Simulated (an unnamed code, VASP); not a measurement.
## SnSe in two plane-wave programs

One calculation is typed for both programs; each brings its own data sets and cutoff. How far apart do they land? The cell is taken from a series of VASP runs on this material, whose earlier steps may have relaxed, scaled or displaced it; both programs get it as it stands.

Main program and level: unnamed code; plane waves, with VASP 6.6.1 beside it; band structure at HSE06, spin-orbit coupling.

### 1. Set-up

It takes space group Fm-3m (No. 225, cubic). Conventional cell: a = 6.020 Å, b = 6.020 Å, c = 6.020 Å, α = 90.00°, β = 90.00°, γ = 90.00°. Nearest to Sn lie 6 Se at 3.01 Å. Nearest to Se lie 6 Sn at 3.01 Å. Farther neighbours and most contacts between anions are not listed.

### 2. The unnamed code: band structure, HSE06, spin-orbit coupling

The unnamed code runs on its fully relativistic PAW (standard-fr) files.

Levels along a path test the potential and the projectors away from the mesh points.

input.yaml reads:

```yaml
crystal:
  lattice:
    - [0.0, 3.01, 3.01]
    - [3.01, 0.0, 3.01]
    - [3.01, 3.01, 0.0]
  atoms:
    - { symbol: Sn, position: [0.0, 0.0, 0.0] }
    - { symbol: Se, position: [0.5, 0.5, 0.5] }
hamiltonian:
  xc: { exchange: pbe, correlation: pbe, exx: { coeff: 0.25, omega: 0.2 } }
  pseudopotentials: { kind: paw_fr }
magnetization:
  noncollinear: true
  spin_orbit: true
kpoints:
  mp_grid: { grid: [4, 4, 4] }
  band_path:
    path:
      - [0.0, 0.0, 0.0]
      - [0.5, 0.0, 0.5]
      - [0.5, 0.22222, 0.72222]
      - [0.40278, 0.34722, 0.75]
      - [0.125, 0.125, 0.25]
      - [0.27778, 0.27778, 0.27778]
      - [0.51389, 0.47222, 0.51389]
      - [0.55556, 0.38889, 0.55556]
      - [0.58333, 0.25, 0.66667]
      - [0.5, 0.30556, 0.69444]
      - [0.5, 0.47222, 0.52778]
      - [0.48611, 0.48611, 0.52778]
      - [0.625, 0.25, 0.625]
      - [0.5, 0.0, 0.5]
    npoints: 1
scf:
  occupations: { method: gaussian, width: 0.03 }
  n_extra_bands: 14
output:
  forces: true
  stress: true
  eigenvalues: true
```

The run is started by

```sh
$ dft run input.yaml --threads 4 --pin off --max-ram 9216MiB --backend cpu --events-out ev --progress --plain --runs-dir out
```

Numbers of over 12 decimals in the logs are rounded to 6 here.

The log of the run:

```text
Warning: output.stress: scf.convergence.dr2_threshold = 1e-7 eV (the SCF's general default) is looser than the 2e-10 eV advised for a printed stress (1e-10 eV for each atom of the cell: 2). What an SCF threshold leaves in a stress goes as its square root, and in the free energy as the threshold itself, and one threshold admits the most on a small cell: [figures from the program's tests cut] Set scf.convergence.dr2_threshold to 2e-10 eV or tighter. The threshold is an SCF's pass mark: one that does not reach it within its budget of iterations ends unconverged, or closes short of it on a stop that the run arms, and scf.convergence.dr2_threshold's page says what that costs each kind of run
Warning: output.stress: scf.exx.energy_threshold = 1e-6 eV is looser than the 2e-8 eV advised for a stress under a hybrid functional (1e-8 eV for each atom of the cell: 2). Every SCF of the exchange loop can meet its threshold on dr2 while the loop round them stops early: no threshold on dr2 bounds what that leaves in the stress. Set scf.exx.energy_threshold to 2e-8 eV or tighter. The threshold is the loop's pass mark: a loop that does not reach it within its budget of cycles ends unconverged, and scf.exx.energy_threshold's page has the law
scf.n_extra_bands = 14 over 30 filled bands (N_el = 30.0): the run solves 44 bands
Engine: dft, x86_64-unknown-linux-gnu
Pseudopotentials: kind: paw_fr
Pseudopotential: Sn, paw_fr, valence charge 14, recommended cutoff 420 eV (normal), Sn.paw#standard-fr
Pseudopotential: Se, paw_fr, valence charge 16, recommended cutoff 420 eV (normal), Se.paw#standard-fr
Functional definition: unnamed
  parameter a_1 = 0.25
  parameter omega_1 = 0.2/angstrom
  exchange = pbe_x + (-a_1)*pbe_x_sr(omega_1) + a_1*exact_x_sr(omega_1)
  correlation = pbe_c
non-collinear run that drives no moment, with spin-orbit: no starting moment large enough to seed its density (crystal.atoms[].spin), no starting occupations that ask for one, no magnetisation constraint and no magnetic field, so the semilocal B_xc is pinned to zero
Crystal: 2 atoms, lattice volume = 54.542 Å³
Basis set: ecut = 420 eV, 1067 PW (Γ), exchange–correlation on 60×60×60 points (8 copies of the dense FFT grid, shifted against one another)
Bands: 44, of which v1, the nominal top of the filled ones, is band 30 counted from 1 (29 counted from 0)
Symmetry: 48 space group operations + 48 with time reversal
Magnetic group: BNS 225.117 (UNI 1619), of the structure as read, at distance tolerance 3.8e-5 Å
k-points: 8 of 64
Projection manifold: j_resolved (fully-relativistic pseudo-atomic orbitals)
Non-local potential: Sn, projectors of the file, l = 0: 2, l = 1: 4, l = 2: 4, l = 3: 4
Non-local potential: Se, projectors of the file, l = 0: 2, l = 1: 4, l = 2: 6, l = 3: 2
PAW form: soft (Blöchl's): semilocal exchange-correlation on the pseudo side does not see the compensation charge
PAW frozen core: Sn, regenerated for the run's functional, and the local potential with it (the file was generated under x = pbe(κ = 0.804, μ = 0.219515), c = pbe(β = 0.066725))
PAW frozen core: Se, regenerated for the run's functional, and the local potential with it (the file was generated under x = pbe(κ = 0.804, μ = 0.219515), c = pbe(β = 0.066725))
PAW one-centre angular grid: Sn, 590 points (default); XC on 96 Gauss nodes
PAW one-centre angular grid: Se, 590 points (default); XC on 193 of its mesh's 2701 points in the sphere
Initial density: superposition of atomic densities (chi_scale 0.1, normalization cell, long waves kept (reshape's long-wave potential 0.00 eV rms))
Initial wavefunctions: pseudopotential atomic-orbital guess
Functional: x = pbe(κ = 0.804, μ = 0.219515), c = pbe(β = 0.066725), warm-up for x = pbe(κ = 0.804, μ = 0.219515) + 0.25 (exact − pbe) at short range (hse, ω = 0.2 Å⁻¹), c = pbe(β = 0.066725)
SCF iter   1: F=—  HF=-11496.642266 eV  |F-HF|=—  |Δ(HF+E_count)|=         —  Δρ=2.50e-2  dr2=3.97e-1  dr2_m=0.00e0 (ungated)  ethr=1.00e-1  |M|=0.00e0 ∫|m|=0.00e0 μB  |m|>n=0.0e0 m-floor=0.0e0 τ_xc=0.0e0  β_m=0.30  ⟨swp⟩=6.5  Hψ=1224  notcnv=0
preconditioner: auto → none  [insulator: Δε(μ)=0.759 eV  Ē_g=11.950 eV  σ=0.030 eV  W_gap=1.00  n_scr=14 (ndim 8)  ℏωp=15.9 eV  f_vac=0.000  D(μ)=0.00/eV (n_scr^D=0)]
SCF iter   2: F=—  HF=-11496.531405 eV  |F-HF|=—  |Δ(HF+E_count)|=   1.11e-1  Δρ=1.35e-2  dr2=7.24e-2  dr2_m=0.00e0 (ungated)  ethr=1.32e-3  |M|=0.00e0 ∫|m|=0.00e0 μB  |m|>n=0.0e0 m-floor=0.0e0 τ_xc=0.0e0  β_m=0.37  ⟨swp⟩=5.1  Hψ=966  notcnv=0  defer=10
SCF iter   3: F=—  HF=-11496.512770 eV  |F-HF|=—  |Δ(HF+E_count)|=   1.86e-2  Δρ=6.45e-3  dr2=1.58e-2  dr2_m=0.00e0 (ungated)  ethr=2.41e-4  |M|=0.00e0 ∫|m|=0.00e0 μB  |m|>n=0.0e0 m-floor=0.0e0 τ_xc=0.0e0  β_m=0.54  ⟨swp⟩=3.6  Hψ=770  notcnv=0  defer=6
iter 4 solved again at ethr=6.73e-7 eV; its pass at ethr=5.27e-5 eV (dr2=2.02e-4 eV) is discarded
SCF iter   4: F=—  HF=-11496.510018 eV  |F-HF|=—  |Δ(HF+E_count)|=   2.75e-3  Δρ=5.42e-4  dr2=2.12e-4  dr2_m=0.00e0 (ungated)  ethr=6.73e-7  |M|=0.00e0 ∫|m|=0.00e0 μB  |m|>n=0.0e0 m-floor=0.0e0 τ_xc=0.0e0  β_m=0.53  ⟨swp⟩=4.4  Hψ=1702  notcnv=0  defer=8
[...]
SCF iter   2: F=—  HF=-11496.842626 eV  |F-HF|=—  |Δ(HF+E_count)|=   6.45e-3  Δρ=3.12e-3  dr2=3.34e-3  dr2_m=0.00e0 (ungated)  ethr=3.18e-7  |M|=0.00e0 ∫|m|=0.00e0 μB  |m|>n=0.0e0 m-floor=0.0e0 τ_xc=0.0e0  β_m=0.48  ⟨swp⟩=4.5  Hψ=1110  notcnv=0
SCF iter   3: F=—  HF=-11496.841018 eV  |F-HF|=—  |Δ(HF+E_count)|=   1.61e-3  Δρ=6.23e-4  dr2=6.75e-4  dr2_m=0.00e0 (ungated)  ethr=3.18e-7  |M|=0.00e0 ∫|m|=0.00e0 μB  |m|>n=0.0e0 m-floor=0.0e0 τ_xc=0.0e0  β_m=0.60  ⟨swp⟩=4.0  Hψ=1048  notcnv=0
SCF iter   4: F=—  HF=-11496.846654 eV  |F-HF|=—  |Δ(HF+E_count)|=   5.64e-3  Δρ=5.76e-4  dr2=2.12e-4  dr2_m=0.00e0 (ungated)  ethr=3.18e-7  |M|=0.00e0 ∫|m|=0.00e0 μB  |m|>n=0.0e0 m-floor=0.0e0 τ_xc=0.0e0  β_m=0.60  ⟨swp⟩=4.2  Hψ=1180  notcnv=0
SCF iter   5: F=—  HF=-11496.846565 eV  |F-HF|=—  |Δ(HF+E_count)|=   8.91e-5  Δρ=4.10e-5  dr2=1.30e-5  dr2_m=0.00e0 (ungated)  ethr=3.18e-7  |M|=0.00e0 ∫|m|=0.00e0 μB  |m|>n=0.0e0 m-floor=0.0e0 τ_xc=0.0e0  β_m=0.58  ⟨swp⟩=3.2  Hψ=802  notcnv=0
SCF iter   6: F=—  HF=-11496.846642 eV  |F-HF|=—  |Δ(HF+E_count)|=   7.63e-5  Δρ=8.61e-5  dr2=7.61e-6  dr2_m=0.00e0 (ungated)  ethr=2.91e-9  |M|=0.00e0 ∫|m|=0.00e0 μB  |m|>n=0.0e0 m-floor=0.0e0 τ_xc=0.0e0  β_m=0.58  ⟨swp⟩=4.8  Hψ=1154  notcnv=0  defer=6
SCF iter   7: F=-11496.846639 eV  HF=-11496.846639 eV  |F-HF|=1.27e-8  |Δ(HF+E_count)|=   2.44e-6  Δρ=1.10e-5  dr2=5.05e-7  dr2_m=0.00e0 (ungated)  ethr=2.91e-9  |M|=0.00e0 ∫|m|=0.00e0 μB  |m|>n=0.0e0 m-floor=0.0e0 τ_xc=0.0e0  ⟨swp⟩=3.4  Hψ=850  notcnv=0
SCF 2 stopped early in 7 iterations: F = -11496.846639 eV  dr2 = 5.05e-7
hybrid outer 1: dexx = +6.009e-3 eV, tail = 6.85e-5 eV
Projection manifold: j_resolved (fully-relativistic pseudo-atomic orbitals)
Exchange kernel: α = 0.2500, screened, ω = 0.2000 Å⁻¹, Wigner–Seitz truncation, v(0) = 1112.6863 eV·Å³, q-mesh 4×4×4, nearest image of the exchange supercell L = 17.03 Å, pair-density grid 15×15×15, without the augmentation charges, whose exchange is taken in its separable form by FFT convolution over the k-point mesh (sized by the pseudopotential files, 24×24×24 at the most), smooth part of the exact exchange by density-matrix convolution
Frozen-core exchange: fock
SCF iter   1: F=—  HF=-11496.846597 eV  |F-HF|=—  |Δ(HF+E_count)|=         —  Δρ=3.71e-5  dr2=3.35e-7  dr2_m=0.00e0 (ungated)  ethr=1.14e-6  |M|=0.00e0 ∫|m|=0.00e0 μB  |m|>n=0.0e0 m-floor=0.0e0 τ_xc=0.0e0  β_m=0.30  ⟨swp⟩=5.8  Hψ=772  notcnv=0
preconditioner: auto → none  [insulator: Δε(μ)=0.548 eV  Ē_g=13.377 eV  σ=0.030 eV  W_gap=1.00  n_scr=14 (ndim 8)  ℏωp=15.9 eV  f_vac=0.009  D(μ)=0.00/eV (n_scr^D=0)]
SCF iter   2: F=—  HF=-11496.846598 eV  |F-HF|=—  |Δ(HF+E_count)|=   9.21e-7  Δρ=2.39e-5  dr2=1.74e-7  dr2_m=0.00e0 (ungated)  ethr=9.40e-10  |M|=0.00e0 ∫|m|=0.00e0 μB  |m|>n=0.0e0 m-floor=0.0e0 τ_xc=0.0e0  β_m=0.65  ⟨swp⟩=4.6  Hψ=1120  notcnv=0
SCF iter   3: F=—  HF=-11496.846598 eV  |F-HF|=—  |Δ(HF+E_count)|=   3.20e-8  Δρ=6.10e-6  dr2=6.79e-8  dr2_m=0.00e0 (ungated)  ethr=4.03e-10  |M|=0.00e0 ∫|m|=0.00e0 μB  |m|>n=0.0e0 m-floor=0.0e0 τ_xc=0.0e0  β_m=0.64  ⟨swp⟩=3.0  Hψ=754  notcnv=0
SCF iter   4: F=—  HF=-11496.846598 eV  |F-HF|=—  |Δ(HF+E_count)|=   3.06e-7  Δρ=3.50e-6  dr2=9.11e-9  dr2_m=0.00e0 (ungated)  ethr=3.86e-11  |M|=0.00e0 ∫|m|=0.00e0 μB  |m|>n=0.0e0 m-floor=0.0e0 τ_xc=0.0e0  β_m=0.64  ⟨swp⟩=4.6  Hψ=1236  notcnv=0  defer=8
SCF iter   5: F=-11496.846598 eV  HF=-11496.846598 eV  |F-HF|=1.41e-9  |Δ(HF+E_count)|=   3.97e-9  Δρ=1.37e-6  dr2=9.22e-10  dr2_m=0.00e0 (ungated)  ethr=2.79e-11  |M|=0.00e0 ∫|m|=0.00e0 μB  |m|>n=0.0e0 m-floor=0.0e0 τ_xc=0.0e0  ⟨swp⟩=3.1  Hψ=648  notcnv=0  defer=4
SCF 3 converged in 5 iterations: F = -11496.846598 eV  dr2 = 9.22e-10
  Residual-converged pass: ⟨swp⟩=2.1  Hψ=590  notcnv=0  max |occ|·‖R‖ = 2.3e-6 eV (tolerance 2.4e-6 eV)  dr2=9.20e-10  dr2_m=0.00e0 (ungated)  dr2_onsite=3.17e-9  max |Δocc| = 1.2e-47
hybrid outer 2: dexx = +3.113e-7 eV, tail = 2.05e-8 eV, Δε = 4.38e-3 eV (about 1.62e-4 eV left of the loop's levels)
NSCF: frozen V_eff on 14 k-points
hybrid SCF converged: 2 outer / 12 inner (+5 warm-up), last move |dexx| = 3.11e-7 eV, tail = 2.05e-8 eV
Magnetization: |M| = 0.0000 μB,  M = (+0.0000, +0.0000, +0.0000) μB
Absolute magnetization: 0.0000 μB (∫|m|)
  site 0: m = (+0.0000, +0.0000, +0.0000) μB, |m| = 0.0000 μB  (R = 1.24 Å)
  site 1: m = (+0.0000, +0.0000, +0.0000) μB, |m| = 0.0000 μB  (R = 1.24 Å)
Free energy (F): -11496.846598 eV
Frozen-core exchange: fock
Harris-Foulkes:  -11496.846598 eV  (|F-HF|=1.41e-9)
Internal energy: -11496.846598 eV  (E = F + TS)
E sigma→0 (E₀):  -11496.846598 eV
Fermi energy:    9.319561 eV
--- Per-component energies (eV) ---
  E_band       = -553.947769
  E_kinetic    = 301.039446
  E_local      = -3319.726857  (includes V_loc(G=0)·N_el)
  E_nonlocal   = -629.451151
  E_hartree    = 1748.014221
  E_xc         = -384.221114
  E_vxc        = -155.377404  (∫ρ·V_xc dr)
  E_exx        = -104.591340  (= α·E_x^exact, valence–valence)
  E_paw        = -6044.718343  (= ΣΔE_a)
  E_vpaw       = -37.278238  (= ΣTr[D̂ρ^β])
  E_aug_tail   = -0.000577  (compensation charges beyond the density's cutoff)
  E_ewald      = -3062.385987
  E_core_change = -0.804897  (= ΣΔE_core)
  E_smearing   = -0.000000  (= −TS)
  E_closure    = 0.000000  (closes the sum)
  Σ components = -11496.846598   (vs F -11496.846598, Δ=0.00e0)
--- Forces (eV/Å), atoms counted from 1 ---
  atom   1  Sn     0.00000000    -0.00000000    -0.00000000
  atom   2  Se     0.00000000     0.00000000    -0.00000000
  max |Σ_I F_I| component: 3.80e-28 eV/Å
--- Stress (GPa, compression-positive) ---
       -1.852400       0.000000      -0.000000
        0.000000      -1.852400       0.000000
        0.000000       0.000000      -1.852400
  P = ⅓ Tr σ = -1.8524 GPa (-18.524 kbar)
--- Band table (eV; the first three rows and the last of 8) ---
  k-point 0: bands = [... 26 lower, 6.4113, 6.4113, 6.4113, 6.4113, 13.3317, 13.3317, 14.1653, 14.1653, ... 10 higher]
  k-point 1: bands = [... 26 lower, 6.4903, 6.4903, 7.8416, 7.8416, 11.2404, 11.2404, 11.7541, 11.7541, ... 10 higher]
  k-point 2: bands = [... 26 lower, 6.6317, 6.6317, 9.0455, 9.0455, 9.5936, 9.5936, 10.3149, 10.3149, ... 10 higher]
  k-point 7: bands = [... 26 lower, 3.4908, 3.4908, 7.8762, 7.8762, 10.7538, 10.7538, 14.2083, 14.2083, ... 10 higher]
```

The job ended after 2.1 min (4 threads of AMD EPYC 7B13 (Zen 3), shared host; peak memory 1.3 GiB; 7.4 min of CPU time).

[end of part 1 of 2]

[Lines on the potential files, build, host, timing and source positions are cut from VASP's logs without a mark.]

[Logs are printed without paths, hosts, clocks, repeated set-up lines and the standing remarks that a program may print on its own settings, such as how far it seeks lower states.]

[Hosts, paths, dates, database ids (printed as entryN), source tags and the programs' standing remarks are cut or masked in the printed files.]
